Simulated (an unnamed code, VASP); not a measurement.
# NbRu in VASP and in the unnamed code

```
Nb Ru
1.0
     3.17212    0.00000    0.00000
     0.00000    3.17212    0.00000
     0.00000    0.00000    3.17212
Nb Ru
1 1
Direct
  0.00000 0.00000 0.00000
  0.50000 0.50000 0.50000
```

Alike in both runs: task single point; functional PBE; k mesh 14 × 14 × 14; occupations gaussian, width 0.1 eV; no spin polarisation.

|  | VASP | unnamed code |
| --- | --- | --- |
| version | VASP 6.6.1 | unnamed code |
| potentials or method | VASP PAW PBE potentials, release 64 (Nb_sv, Ru_pv) | scalar-relativistic, plane waves, PAW |
| plane-wave cutoff (eV) | 520 | 420 |
| valence electrons in the cell | 27 | 29 |

The unnamed code gave:

```
gap on the k mesh at the Fermi level (eV) : none
pressure (GPa)                            : 0.3
```

Q: Estimate VASP's values.

A: gap on the k mesh at the Fermi level (eV): none; pressure (GPa): 0.1.

A gap of «none» marks a metal or a gap that the smearing closes. With one functional, cell and mesh, what is left measures potentials, basis and numerics. The two sets of potentials don't hold the same shells in valence.
